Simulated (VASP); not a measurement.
Write the native input for VASP 6.6.1 that does the following.

```
Task                   : work function
Functional             : RPBE
Potentials or basis    : VASP PAW PBE potentials, release 64 (Pt, Ag)
Cutoff                 : 520 eV
k mesh                 : 8 × 8 × 1
Occupations            : fermi-dirac, width 0.05 eV
Spin                   : no spin polarisation
Dipole correction      : yes
Further INCAR settings : ALGO = Fast; EDIFF = 1e-06
```

The structure of Ag3Pt4 lies in POSCAR:

```
Ag3Pt4
1.0
    2.7953457527      0.0000000000      0.0000000000
   -1.3976728764      2.4208404343      0.0000000000
    0.0000000000      0.0000000000     29.2394945589
Pt Ag
4 3
Direct
    0.3333333333      0.6666666667      0.2565023819
    0.0000000000      0.0000000000      0.4188341273
    0.6666666667      0.3333333333      0.5811658727
    0.3333333333      0.6666666667      0.7434976181
    0.6666666667      0.3333333333      0.3376682546
    0.3333333333      0.6666666667      0.5000000000
    0.0000000000      0.0000000000      0.6623317454
```

These files were run (other wordings do the same):

INCAR

```
PREC = Accurate
ENCUT = 520
EDIFF = 1E-6
ISMEAR = -1
SIGMA = 0.05
LREAL = False
LASPH = True
NELM = 60
ALGO = Fast
ISIF = 2
LWAVE = False
LCHARG = True
LDIPOL = True
IDIPOL = 3
DIPOL = 0.5 0.5 0.500
GGA = RP
LELF = True
LVHAR = True
LVACPOTAV = True
```

KPOINTS

```
Automatic mesh
0
Gamma
  8 8 1
```

Potentials or basis: VASP PAW PBE potentials, release 64 (Pt, Ag).

Run with:

```console
$ cat potpaw_PBE.64/Pt/POTCAR potpaw_PBE.64/Ag/POTCAR > POTCAR
$ mpirun -np 1 vasp_std > vasp.out
```

It gave:

The largest force is 0.255 eV/Å, the band gap on the k mesh is none (metal or under the smearing width) and the work function of the upper face is 5.56 eV. The work function of the lower face is 5.56 eV.

Caveat: the PAW data sets were made with another functional, which shifts forces and pressure a little.

Wall time 93 s on 1 thread of Intel(R) Xeon(R) 6975P-C (Granite Rapids), on a shared host, peak memory 0.39 GiB.
